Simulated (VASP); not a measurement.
# LaZn2 (Imma) in VASP: single point with r2SCAN

Aim: the single point of LaZn2 with r2SCAN.

Everything below comes from runs of VASP 6.6.1. Logs are shortened: lines on timing, memory, paths and dates and some standing lists are left out, and cuts for length are marked.

## (1) The cell of the first run

Symmetry: Imma, No. 74, orthorhombic system. The conventional cell has a = 4.674 Å, b = 7.616 Å, c = 7.457 Å, α = 90.00°, β = 90.00°, γ = 90.00°. La (site symmetry mm2) has 12 Zn at 3.14 to 3.46 Å and 4 La at 3.86 Å within 4.1 Å. Within 3.5 Å of Zn (site symmetry m) lie 4 Zn at 2.62 to 2.84 Å and 6 La at 3.14 to 3.46 Å.

## (2) Single point, r2SCAN

POSCAR reads:

```
LaZn2
1.0
   -2.3372168500      3.8079219200      3.7285782900
    2.3372168500     -3.8079219200      3.7285782900
    2.3372168500      3.8079219200     -3.7285782900
La Zn
2 4
Direct
    0.7936605600      0.5436605600      0.2500000000
    0.2063394400      0.4563394400      0.7500000000
    0.2269773450      0.1633997725      0.0635775725
    0.5998222000      0.1633997725      0.4364224275
    0.7730226550      0.8366002275      0.9364224275
    0.4001778000      0.8366002275      0.5635775725
```

INCAR.step1 reads:

```
PREC     = Accurate       # precision mode
ENCUT    = 520            # plane-wave cutoff, eV
ISMEAR   = -1             # smearing method
SIGMA    = 0.1            # smearing width, eV
LREAL    = F              # projectors in reciprocal space
LASPH    = T              # aspherical terms in the spheres
NELM     = 60             # most SCF steps
NBANDS   = 44             # bands
GGA      = PE             # functional
ALGO     = Normal         # electronic algorithm
EDIFF    = 1E-4           # SCF threshold, eV
LWAVE    = T              # write WAVECAR
LCHARG   = F              # write CHGCAR
```

INCAR.step2 reads:

```
PREC     = Accurate       # precision mode
ENCUT    = 520            # plane-wave cutoff, eV
EDIFF    = 1E-6           # SCF threshold, eV
ISMEAR   = -1             # smearing method
SIGMA    = 0.1            # smearing width, eV
LREAL    = F              # projectors in reciprocal space
LASPH    = T              # aspherical terms in the spheres
NELM     = 60             # most SCF steps
ALGO     = Normal         # electronic algorithm
ISIF     = 2              # what is computed and relaxed
LWAVE    = F              # write WAVECAR
LCHARG   = F              # write CHGCAR
METAGGA  = R2SCAN         # meta-GGA
LMIXTAU  = T            
NBANDS   = 44             # bands
ISTART   = 1
```

KPOINTS reads:

```
regular mesh
0
Gamma
  8 8 8
```

Potentials or basis: VASP PAW PBE potentials, release 64 (La, Zn).

Launch:

```bash
> cat potpaw_PBE.64/La/POTCAR potpaw_PBE.64/Zn/POTCAR > POTCAR
> cp INCAR.step1 INCAR
> mpirun -np 1 vasp_std > vasp.out
> cp INCAR.step2 INCAR
> mpirun -np 1 vasp_std > vasp.out
```

OUTCAR:

```text
PREC = Accurate
   ENCUT = 520
   EDIFF = 1E-6
   ISMEAR = -1
   LREAL = F
   LASPH = T
   NELM = 60
   ISIF = 2
   METAGGA = R2SCAN
   ISTART = 1

 ion  position               nearest neighbor table
   1  0.794  0.544  0.250-   5 3.14   6 3.14   5 3.14   6 3.14   4 3.17   3 3.17   5 3.24   6 3.24

   2  0.206  0.456  0.750-   4 3.14   3 3.14   4 3.14   3 3.14   6 3.17   5 3.17   3 3.24   4 3.24

   3  0.227  0.163  0.064-   5 2.62   6 2.67   6 2.67   4 2.84   2 3.14   2 3.14   1 3.17   2 3.24

   4  0.600  0.163  0.436-   6 2.62   5 2.67   5 2.67   3 2.84   2 3.14   2 3.14   1 3.17   2 3.24

   5  0.773  0.837  0.936-   3 2.62   4 2.67   4 2.67   6 2.84   1 3.14   1 3.14   2 3.17   1 3.24

   6  0.400  0.837  0.564-   4 2.62   3 2.67   3 2.67   5 2.84   1 3.14   1 3.14   2 3.17   1 3.24

  LATTYP: Found a body centered orthorhombic cell.
 ALAT       =     4.6744337000
 B/A-ratio  =     1.5953069524
 C/A-ratio  =     1.6292548635

  Lattice vectors:

 A1 = (   2.3372168500,  -3.8079219200,  -3.7285782900)
 A2 = (  -2.3372168500,  -3.8079219200,   3.7285782900)
 A3 = (  -2.3372168500,   3.8079219200,  -3.7285782900)

Analysis of symmetry for initial positions (statically):
=====================================================================
 Subroutine PRICEL returns:
 Original cell was already a primitive cell.

 Routine SETGRP: Setting up the symmetry group for a
 body centered orthorhombic supercell.

 Subroutine GETGRP returns: Found  8 space group operations
 (whereof  4 operations were pure point group operations)
 out of a pool of  8 trial point group operations.

The static configuration has the point symmetry C_2h.
 The point group associated with its full space group is D_2h.

Analysis of symmetry for dynamics (positions and initial velocities):
=====================================================================
 Subroutine PRICEL returns:
 Original cell was already a primitive cell.

 Routine SETGRP: Setting up the symmetry group for a
 body centered orthorhombic supercell.

 Subroutine GETGRP returns: Found  8 space group operations
 (whereof  4 operations were pure point group operations)
 out of a pool of  8 trial point group operations.

The dynamic configuration has the point symmetry C_2h.
 The point group associated with its full space group is D_2h.

 Subroutine INISYM returns: Found  8 space group operations
[... 105 lines left out ...]
   EDIFF  = 0.1E-05   stopping-criterion for ELM
   LREAL  =      F    real-space projection
   EDIFFG = 0.1E-04   stopping-criterion for IOM
   NSW    =      0    number of steps for IOM
   IBRION =     -1    ionic relax: 0-MD 1-quasi-New 2-CG
   NFREE  =      0    steps in history (QN), initial steepest desc. (CG)
   ISIF   =      2    stress and relaxation
   ISYM   =      2    0-nonsym 1-usesym 2-fastsym
   POTIM  = 0.5000    time-step for ionic-motion
   TEBEG  =    0.0;   TEEND  =   0.0 temperature during run
   PSTRESS=    0.0 pullay stress
   NELECT =      70.0000    total number of electrons
   NUPDOWN=      -1.0000    fix difference up-down
   EMIN   =  10.00;   EMAX   =-10.00  energy-range for DOS
   EFERMI =   0.00;   METHOD = LEGACY
   ISMEAR =    -1;   SIGMA  =   0.10  broadening in eV -4-tet -1-fermi 0-gaus
   EFERMI_NEDOS =   21; number of points for ismear=-14 and -15
   IALGO  =     38    algorithm
   IMIX   =      4    mixing-type and parameters
     AMIX     =   0.40;   BMIX     =  1.00
     AMIX_MAG =   1.60;   BMIX_MAG =  1.00
  volume/ion in A,a.u.               =      22.12       149.29
  Fermi-wavevector in a.u.,A,eV,Ry     =   1.322647  2.499441 23.801979  1.749396
  Thomas-Fermi vector in A             =   2.452313
   LORBIT       =      0    0 simple, 1 ext, 2 COOP (PROOUT), +10 PAW based schemes
   METAGGA = R2SCAN    functional components
   LHFCALC =     F    Hartree Fock is set to
   AEXX    =    0.0000 exact exchange contribution
   IVDW    =     0    specifies the selected vdW correction
   LEPSILON=     F    determine dielectric tensor
   LRPA    =     F    only Hartree local field effects (RPA)
 non-spin polarized calculation
  energy-cutoff  :      520.00
  volume of cell :      132.74
 maximum number of plane-waves:      3593
 NGX is ok and might be reduce to    48
   NGX = 21   NGY = 21   NGZ = 21

 number of electron      69.9999990 magnetization

 Free energy of the ion-electron system (eV)
  ---------------------------------------------------
  ext. energy  EPLUGINS =         0.00000000
  ---------------------------------------------------
  free energy    TOTEN  =       -97.59708070 eV

  energy without entropy =      -97.44805475  energy(sigma->0) =      -97.52256773

 E-fermi :   5.5499     XC(G=0): -11.3488

 val. band max:        5.5417300443   @ k =   0.2500  -0.2500   0.2500
 cond. band min:       5.5545182478   @ k =  -0.2500   0.5000   0.1250
 fundamental gap:      0.0127882034
 Fermi energy:         5.5498729572

 k-point     1 :       0.0000    0.0000    0.0000
  band No.  band energies     occupation
      1     -28.3686      2.00000
      2     -28.2677      2.00000
      3     -11.9117      2.00000
      4     -11.9065      2.00000
      5     -11.6393      2.00000
      6     -11.5783      2.00000
[... 1117 lines left out ...]
     43       7.9238      0.00000
     44       7.9597      0.00000

 [... further k-points ...]

------------------------ aborting loop because EDIFF is reached ----------------------------------------

  FORCE on cell =-STRESS in cart. coord.  units (eV):
  Direction    XX          YY          ZZ          XY          YZ          ZX
  --------------------------------------------------------------------------------------
  -------------------------------------------------------------------------------------
  Total       -0.0151420      0.0220658      0.1011821      0.0000000     -0.0000000      0.0000000
  in kB       -0.1827688      0.2663417      1.2213043      0.0000000     -0.0000000      0.0000000
  external PRESSURE =       0.4349591 kB  Pullay stress =       0.0000000 kB

 VOLUME and BASIS-vectors are now :
 -----------------------------------------------------------------------------
  energy-cutoff  :      520.00
  volume of cell :      132.74
      direct lattice vectors                 reciprocal lattice vectors
    -2.337216850  3.807921920  3.728578290     0.000000000  0.131305213  0.134099370
     2.337216850 -3.807921920  3.728578290     0.213929657  0.000000000  0.134099370
     2.337216850  3.807921920 -3.728578290     0.213929657  0.131305213  0.000000000

 POSITION                                       TOTAL-FORCE (eV/Angst)
 -----------------------------------------------------------------------------------
      0.00000      1.90396      4.05416         0.000000      0.000000     -0.009125
      2.33722      1.90396     -0.32558         0.000000     -0.000000      0.009125
     -0.00000      0.48420      1.21850         0.000000     -0.003363      0.011910
      0.00000      3.32373      1.21850         0.000000      0.003363      0.011910
      2.33722      3.32373      2.51008        -0.000000      0.003363     -0.011910
      2.33722      0.48420      2.51008        -0.000000     -0.003363     -0.011910
 -----------------------------------------------------------------------------------
    total drift:                               -0.000000     -0.000000      0.000000

  FREE ENERGIE OF THE ION-ELECTRON SYSTEM (eV)
  ---------------------------------------------------
  free  energy   TOTEN  =       -97.5970807001 eV

  energy  without entropy=      -97.4480547510  energy(sigma->0) =      -97.52256773
```

OUTCAR.step1:

```text
PREC = Accurate
   ENCUT = 520
   ISMEAR = -1
   LREAL = F
   LASPH = T
[... 1372 lines left out ...]
     -0.00000      0.48420      1.21850         0.000000     -0.033043      0.011279
      0.00000      3.32373      1.21850        -0.000000      0.033043      0.011279
      2.33722      3.32373      2.51008        -0.000000      0.033043     -0.011279
      2.33722      0.48420      2.51008         0.000000     -0.033043     -0.011279
 -----------------------------------------------------------------------------------
    total drift:                               -0.000000     -0.000000      0.000000

  FREE ENERGIE OF THE ION-ELECTRON SYSTEM (eV)
  ---------------------------------------------------
  free  energy   TOTEN  =       -16.5208972658 eV

  energy  without entropy=      -16.3610510206  energy(sigma->0) =      -16.44097414
```

It took 83 min on 1 thread of Oxide Virtual Turin-like, shared host; peak memory 0.66 GiB.

What came out:

```
Free energy            : -97.5971 eV
Pressure               : 0.0 GPa
Largest force          : 0.012 eV/Å
Band gap on the k mesh : zero (bands 35 and 36 overlap by 1.62 eV)
```

Forces on the atoms (eV/Å):
```
La   0.000  0.000 -0.009
La   0.000  0.000  0.009
Zn   0.000 -0.003  0.012
Zn   0.000  0.003  0.012
Zn   0.000  0.003 -0.012
Zn   0.000 -0.003 -0.012
```

Stress tensor (GPa, compression positive):
```
-0.02  0.00  0.00
 0.00  0.03  0.00
 0.00  0.00  0.12
```

Levels at points of the mesh, in eV from the Fermi level:
```csv
k point,band 32,band 33,band 34,band 35,band 36,band 37,band 38,band 39
"(0.00, 0.00, 0.00)",-1.72,-1.34,-1.08,-0.94,-0.45,0.96,1.43,2.15
"(0.50, 0.00, 0.00)",-2.05,-0.94,-0.91,0.05,0.39,0.49,1.30,1.33
"(0.00, 0.50, 0.00)",-2.02,-1.19,-0.74,-0.70,0.41,0.61,1.36,2.08
"(0.50, 0.50, 0.00)",-3.20,-1.09,-1.09,-0.02,-0.02,0.69,0.69,2.09
"(0.50, 0.50, 0.50)",-2.35,-0.42,-0.32,1.02,1.10,1.33,1.39,1.55
```

Caveat: the PAW data sets were made with another functional, which shifts forces and pressure a little; spin-orbit coupling is left out, which moves the levels of the heavy elements.
